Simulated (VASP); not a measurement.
## What spin-orbit coupling changes in Te2Au

Aim: run bands, DOS and a relaxation of Te2Au twice, without and with spin-orbit coupling. All runs use PBEsol. Left out of this account: 1 further run (fields: a reference on another mesh). The start is a cell from a database of measured crystal structures.

Main program and level: VASP 6.6.1; PBEsol; plane waves and PAW (Te, Au), in the first sound run; inputs show where later runs differ.

### Step 1. Set-up

Symmetry: C2/m, No. 12, monoclinic system. Conventional cell: a = 7.195 Å, b = 4.415 Å, c = 5.070 Å, α = 90.00°, β = 90.04°, γ = 90.00°. Nearest to Te lie 3 Au at 2.67 to 2.98 Å. Nearest to Au lie 6 Te at 2.67 to 2.98 Å. Farther neighbours and most contacts between anions are not listed.

### Step 2. Band structure (PBEsol)

The mesh alone shows little of the dispersion and can miss band extrema, so KPOINTS_OPT adds a path through the symmetry points after the self-consistent cycle. PBEsol restores the gradient expansion of exchange and is tuned for the cells of solids.

INCAR reads:

```
SYSTEM = Te2Au
PREC = Accurate
ENCUT = 400
EDIFF = 1E-06
NELM = 100
ISMEAR = -1
SIGMA = 0.05
LREAL = .FALSE.
ALGO = Normal
GGA = PS
NBANDS = 24
LASPH = .TRUE.
LORBIT = 11
LWAVE = .FALSE.
LCHARG = .FALSE.
KPAR = 4
```

POSCAR reads:

```
Te2Au
1.0
    3.5973500000     -2.2073000000      0.0000000000
    3.5973500000      2.2073000000      0.0000000000
   -0.0033627501      0.0000000000      5.0702988849
Te Au
2 1
Direct
    0.6893500000      0.6893500000      0.2883300000
    0.3106500000      0.3106500000      0.7116700000
    0.0000000000      0.0000000000      0.0000000000
```

KPOINTS reads:

```
Automatic mesh
0
Gamma
7 7 5
0 0 0
```

KPOINTS_OPT reads:

```
Line mode
16
Line-mode
Reciprocal
  0.00000000   0.00000000   0.00000000 GAMMA
  0.49995845   0.49995845  -0.91170737 Y

  0.49995845   0.49995845  -0.91170737 Y
  0.08612977   0.08612977  -1.32256054 F

  0.08612977   0.08612977  -1.32256054 F
  0.50000000   0.50000000  -0.50000000 L

  0.50000000   0.50000000  -0.50000000 L
  0.65596520   0.34403480  -0.50000000 I

  0.34403480  -0.34403480   0.50000000 I1
  0.00000000   0.00000000   0.50000000 Z

  0.00000000   0.00000000   0.50000000 Z
  0.91378714   0.91378714   0.49914581 H

  0.91378714   0.91378714   0.49914581 H
  0.91387023   0.91387023   0.32256054 F1

  0.08621286  -0.91378714  -0.49914581 H1
  0.50004155  -0.49995845  -0.08829263 Y1

  0.50004155  -0.49995845  -0.08829263 Y1
  0.50000000  -0.50000000   0.00000000 X

  0.50000000  -0.50000000   0.00000000 X
  0.00000000   0.00000000   0.00000000 GAMMA

  0.00000000   0.00000000   0.00000000 GAMMA
  0.50000000   0.00000000  -0.50000000 N

  0.50000000   0.00000000   0.00000000 M
  0.00000000   0.00000000   0.00000000 GAMMA
```

PAW data sets: Te and Au (PBE family, release 64).

Launch:

```
mpirun -np 4 vasp_std
```

The program printed:

```text
[banner, memory and clock lines left out]
running    4 mpi-ranks, on    1 nodes
 distrk:  each k-point on    1 cores,    4 groups
 distr:  one band on    1 cores,    1 groups

 POSCAR found type information on POSCAR TeAu
 POSCAR found :  2 types and       3 ions
|                                                                             |
|               ----> ADVICE to this user running VASP <----                  |
|                                                                             |
|     You enforced a specific xc type in the INCAR file but a different       |
|     [... a line on the potential file left out ...]
|     I HOPE YOU KNOW WHAT YOU ARE DOING!                                     |
|                                                                             |

 LDA part: xc-table for (Slater+PW92), standard interpolation
 POSCAR, INCAR and KPOINTS ok, starting setup
 FFT: planning ... GRIDC
 FFT: planning ... GRID_SOFT
 FFT: planning ... GRID
 WAVECAR not read
 entering main loop
       N       E                     dE             d eps       ncg     rms          rms(c)
DAV:   1     0.871818384989E+02    0.87182E+02   -0.78449E+03  3568   0.637E+02
DAV:   2    -0.811241603581E+01   -0.95294E+02   -0.90958E+02  4240   0.149E+02
DAV:   3    -0.117740706112E+02   -0.36617E+01   -0.36374E+01  4392   0.277E+01
DAV:   4    -0.118196486238E+02   -0.45578E-01   -0.45574E-01  4040   0.351E+00
DAV:   5    -0.118206844410E+02   -0.10358E-02   -0.10358E-02  4456   0.491E-01    0.130E+01
DAV:   6    -0.112782682078E+02    0.54242E+00   -0.29919E+00  3792   0.137E+01    0.948E+00
DAV:   7    -0.112040898848E+02    0.74178E-01   -0.24620E-01  3624   0.421E+00    0.447E+00
DAV:   8    -0.111958342288E+02    0.82557E-02   -0.30983E-02  4296   0.815E-01    0.925E-01
DAV:   9    -0.111942018947E+02    0.16323E-02   -0.42808E-03  4024   0.529E-01    0.433E-01
DAV:  10    -0.111941096714E+02    0.92223E-04   -0.46758E-04  4184   0.105E-01    0.120E-01
DAV:  11    -0.111940600473E+02    0.49624E-04   -0.11694E-04  4048   0.852E-02    0.329E-02
DAV:  12    -0.111940598242E+02    0.22313E-06   -0.22512E-05  4296   0.261E-02    0.345E-02
DAV:  13    -0.111940598858E+02   -0.61604E-07   -0.60934E-07  2600   0.460E-03
   1 F= -.11194060E+02 E0= -.11187881E+02  d E =-.123578E-01
 Start KPOINTS_OPT (optional k-point list driver)
k-point batch [1-72\192]
       N       E                     dE             ncg
DAV:   1     0.984494386030E+04   -0.24565E+05     3536
DAV:   2     0.322603920003E+04   -0.66189E+04     4296
DAV:   3     0.298593974583E+04   -0.24010E+03     4224
DAV:   4     0.298271950098E+04   -0.32202E+01     4232
DAV:   5     0.298265256619E+04   -0.66935E-01     4320
DAV:   6     0.298265030582E+04   -0.22604E-02     4304
DAV:   7     0.298265022407E+04   -0.81752E-04     4160
DAV:   8     0.298265022106E+04   -0.30143E-05     3184
DAV:   9     0.298265022084E+04   -0.21110E-06     2856
[...]
k-point batch [145-192\192]
       N       E                     dE             ncg
DAV:   1     0.203620974829E+05   -0.89810E+04     2328
DAV:   2     0.158070770078E+05   -0.45550E+04     2824
DAV:   3     0.156308171547E+05   -0.17626E+03     2856
DAV:   4     0.156285369901E+05   -0.22802E+01     2688
DAV:   5     0.156284827280E+05   -0.54262E-01     2936
DAV:   6     0.156284809024E+05   -0.18256E-02     2672
DAV:   7     0.156284808413E+05   -0.61084E-04     2912
DAV:   8     0.156284808392E+05   -0.21446E-05     2040
DAV:   9     0.156284808390E+05   -0.17272E-06     1976
```

Wall time 94 s (4 MPI ranks of AMD EPYC 7R43, shared host); peak memory 0.99 GiB.

Lines that name or quote the potential files are left out of all logs, and their timing lines are given in words.

Parts of OUTCAR (step 2):

```text
ion  position               nearest neighbor table
   1  0.689  0.689  0.288-   3 2.67   3 2.98   3 2.98   2 3.20   2 3.20   2 3.47
   2  0.311  0.311  0.712-   3 2.67   3 2.98   3 2.98   1 3.20   1 3.20   1 3.47
   3  0.000  0.000  0.000-   1 2.67   2 2.67   1 2.98   1 2.98   2 2.98   2 2.98

  LATTYP: Found a base centered monoclinic cell.
 ALAT       =     7.1947000000
 B/A-ratio  =     0.6135905597
 C/A-ratio  =     0.7047270908
 COS(beta)  =    -0.0006632251

 Subroutine GETGRP returns: Found  4 space group operations
 (whereof  4 operations were pure point group operations)

The static configuration has the point symmetry C_2h.

 Found     72 irreducible k-points:

   k-points           NKPTS =     72   k-points in BZ     NKDIM =     72   number of bands    NBANDS=     24

   dimension x,y,z NGX =    28 NGY =   28 NGZ =   36
   dimension x,y,z NGXF=    56 NGYF=   56 NGZF=   72

   ENCUT  =  400.0 eV  29.40 Ry    5.42 a.u.   6.88  6.88  8.27*2*pi/ulx,y,z

   NELECT =      23.0000    total number of electrons

 k-points in reciprocal lattice and weights: Automatic mesh
   0.00000000  0.00000000  0.00000000       0.004
   0.14285714 -0.00000000  0.00000000       0.016
   0.28571429  0.00000000  0.00000000       0.016
   0.42857143 -0.00000000  0.00000000       0.016
   0.14285714  0.14285714  0.00000000       0.008
   0.28571429  0.14285714  0.00000000       0.016
   0.42857143  0.14285714  0.00000000       0.016
  -0.42857143  0.14285714  0.00000000       0.016
  -0.28571429  0.14285714  0.00000000       0.016
[...]
-0.14285714 -0.28571429  0.40000000       0.016
  -0.14285714 -0.14285714  0.40000000       0.008

 average (electrostatic) potential at core
       1 -87.6255       2 -87.6255       3 -66.6870

 E-fermi :   7.1891

 k-point     1 :       0.0000    0.0000    0.0000
  band No.  band energies     occupation
    ...
      8       3.6798      2.00000
      9       6.1500      2.00000
     10       6.1897      2.00000
     11       7.1688      1.19942
     12       7.2083      0.81014
     13       7.9963      0.00000
     14       9.8015      0.00000
     15      10.1074      0.00000
     16      11.8750      0.00000
     17      14.1181      0.00000
    ...

 k-point     2 :       0.1429   -0.0000    0.0000
  band No.  band energies     occupation
    ...
      7       2.7787      2.00000
      8       3.5688      2.00000
      9       4.9448      2.00000
     10       5.6680      2.00000
     11       6.2226      2.00000
     12       7.9445      0.00000
     13       8.5907      0.00000
     14      10.3791      0.00000
     15      10.7315      0.00000
     16      11.9326      0.00000
    ...

 k-point     3 :       0.2857    0.0000    0.0000
  band No.  band energies     occupation
    ...
      7       2.8052      2.00000
      8       3.2047      2.00000
      9       4.2439      2.00000
     10       4.7299      2.00000
     11       5.1805      2.00000
     12       7.6914      0.00009
     13       8.5682      0.00000
     14      10.9395      0.00000
     15      11.4894      0.00000
     16      13.2788      0.00000
    ...

  Total       -0.4159779     -2.2938320     -0.9851896      0.0000000      0.0000000     -0.5010794
  in kB       -8.2770053    -45.6419913    -19.6030108      0.0000000      0.0000000     -9.9703288
  external PRESSURE =     -24.5073358 kB  Pullay stress =       0.0000000 kB

  energy-cutoff  :      400.00
  volume of cell :       80.52
      direct lattice vectors                 reciprocal lattice vectors
     3.597350000 -2.207300000  0.000000000     0.138991202 -0.226521089  0.000092182
     3.597350000  2.207300000  0.000000000     0.138991202  0.226521089  0.000092182
    -0.003362750  0.000000000  5.070298885     0.000000000  0.000000000  0.197227032

 POSITION                                       TOTAL-FORCE (eV/Angst)
 -----------------------------------------------------------------------------------
      4.95870      0.00000      1.46192        -0.117860      0.000000      0.057633
      2.23264      0.00000      3.60838         0.117860      0.000000     -0.057633
      0.00000      0.00000      0.00000        -0.000000      0.000000      0.000000
 -----------------------------------------------------------------------------------
    total drift:                               -0.000000      0.000000      0.000000

  FREE ENERGIE OF THE ION-ELECTRON SYSTEM (eV)
  ---------------------------------------------------
  free  energy   TOTEN  =       -11.1940598858 eV

  energy  without entropy=      -11.1817021209  energy(sigma->0) =      -11.18788100

 total charge
# of ion       s       p       d       tot
------------------------------------------
    1        1.420   1.797   0.053   3.270
    2        1.420   1.797   0.053   3.270
    3        0.612   0.372   8.682   9.666
--------------------------------------------------
tot          3.451   3.966   8.789  16.206

[... 3 further parts left out ...]
```

This run has no spin polarisation. Its electron count is odd, so without a moment it is a metal by construction. The k-mesh is coarse for a metal. Spin-orbit coupling is off here; with elements this heavy it splits and shifts levels by tenths of an eV or more. The path was typed for another setting of this lattice: F, F1, H, H1, X, Y and Y1 lie outside the first zone, so these labels don't mark the standard points and true extrema may be missed. The PAW data sets were made with PBE, which is usual practice but a small mismatch for other functionals. At this level the cell is under a tension of 2.5 GPa, so at these settings it is away from equilibrium.

Numbers from this step:

```yaml
scf_cycles: 13
electrons: 23
bands: 24
irreducible_k_points: 72
symmetry_operations: 4
free_energy_toten: -11.19 eV
energy_at_zero_smearing: -11.19 eV
fermi_energy: 7.189 eV
pressure: -2.451 GPa
metallic: yes
```

The electronic bands at the labelled points (eV, zero at the Fermi level; # counts the bands kept):

```
          point     #6     #7     #8     #9    #10    #11   #12   #13
              Γ  -3.51  -1.04  -1.00  -0.02   0.02   0.81  2.61  2.92
0.47 of the way  -3.85  -1.54  -1.41  -1.19  -0.67  -0.33  2.18  5.23
              Y  -3.85  -3.74  -3.30  -2.48   0.07   1.32  2.75  3.95
0.47 of the way  -4.05  -2.75  -2.73  -1.38   0.39   0.80  2.73  4.19
              F  -3.23  -1.99  -1.55  -0.42   0.23   0.66  3.19  4.12
0.47 of the way  -4.08  -3.22  -2.80  -1.90   1.31   1.59  3.44  4.29
              L  -4.30  -3.92  -1.96  -1.43  -1.41  -0.32  4.47  5.33
0.47 of the way  -4.30  -4.06  -2.85  -2.81   0.28   0.80  4.51  5.41
              I  -4.27  -4.07  -3.60  -3.39   1.79   2.15  4.69  5.60
     jump to I1  -4.27  -4.07  -3.60  -3.39   1.79   2.15  4.69  5.60
0.47 of the way  -4.07  -2.78  -1.96  -1.93   0.59   1.46  3.62  4.95
              Z  -2.33  -2.10  -1.98  -1.39   1.11   1.13  3.88  4.31
0.47 of the way  -4.27  -3.94  -1.88  -1.39  -1.32  -0.36  4.17  5.31
              H  -2.91  -1.94  -1.93  -0.89   0.60   0.80  3.21  4.29
0.47 of the way  -3.02  -1.97  -1.79  -0.81   0.54   0.73  3.13  4.29
             F1  -3.23  -1.99  -1.55  -0.42   0.23   0.66  3.19  4.12
     jump to H1  -2.91  -1.94  -1.93  -0.89   0.60   0.80  3.21  4.29
0.53 of the way  -3.98  -2.11  -1.90  -1.35  -0.36  -0.26  1.99  5.00
             Y1  -3.85  -3.74  -3.30  -2.48   0.07   1.32  2.75  3.95
0.47 of the way  -3.81  -3.77  -3.44  -2.33  -0.13   1.49  2.92  3.98
              X  -3.84  -3.68  -3.55  -2.24  -0.22   1.57  3.00  4.03
0.47 of the way  -4.13  -2.44  -2.36  -1.33  -0.64  -0.44  2.19  5.95
              Γ  -3.51  -1.04  -1.00  -0.02   0.02   0.81  2.61  2.92
0.47 of the way  -3.60  -2.76  -2.46  -2.16   1.26   1.78  3.86  4.38
              N  -4.16  -4.02  -1.84  -0.86  -0.06   0.73  3.49  4.14
      jump to M  -3.62  -3.45  -3.18  -2.40  -1.23   1.72  3.78  5.04
```

Of the projections kept (Te, Au), the largest for each band there; the rest of the weight can lie on other orbitals:

```
point       #6       #7       #8       #9      #10      #11      #12      #13
    Γ  Au 0.86  Te 0.60  Te 0.86  Te 0.91  Te 0.65  Te 0.94  Au 0.52  Te 0.79
    Y  Au 0.77  Te 0.83  Te 0.65  Te 0.74  Te 0.63  Te 0.74  Te 0.52  Te 0.54
    F  Au 0.59  Te 0.83  Te 0.84  Te 0.84  Te 0.68  Te 0.66  Au 0.53  Te 0.56
    L  Au 1.00  Au 0.94  Te 0.82  Te 0.53  Te 0.86  Au 0.52  Te 0.67  Te 0.94
    I  Au 0.99  Au 0.54  Au 0.80  Au 0.80  Te 0.85  Te 0.79  Te 0.63  Te 0.71
   I1  Au 0.99  Au 0.54  Au 0.80  Au 0.80  Te 0.85  Te 0.79  Te 0.63  Te 0.71
```

Force by atom:

```
atom  x (eV/Å)  y (eV/Å)  z (eV/Å)   size
 Te1    -0.118     0.000     0.058  0.131
 Te2     0.118     0.000    -0.058  0.131
 Au3     0.000     0.000     0.000  0.000
```

There is no gap at this level.

(Part 1 of 4 ends here.)

[Lines on the potential files, build, host, timing and source positions are cut from VASP's logs without a mark.]

[Logs are printed without paths, hosts, clocks, repeated set-up lines and the standing remarks that a program may print on its own settings, such as how far it seeks lower states.]

[Hosts, paths, dates, database ids (printed as entryN), source tags and the programs' standing remarks are cut or masked in the printed files.]

[A measured line is paired with the nearest computed mode of its activity, which favours agreement.]

[In band tables of VASP the shares of atoms and orbitals are scaled to a sum of 1 inside the atoms' spheres.]
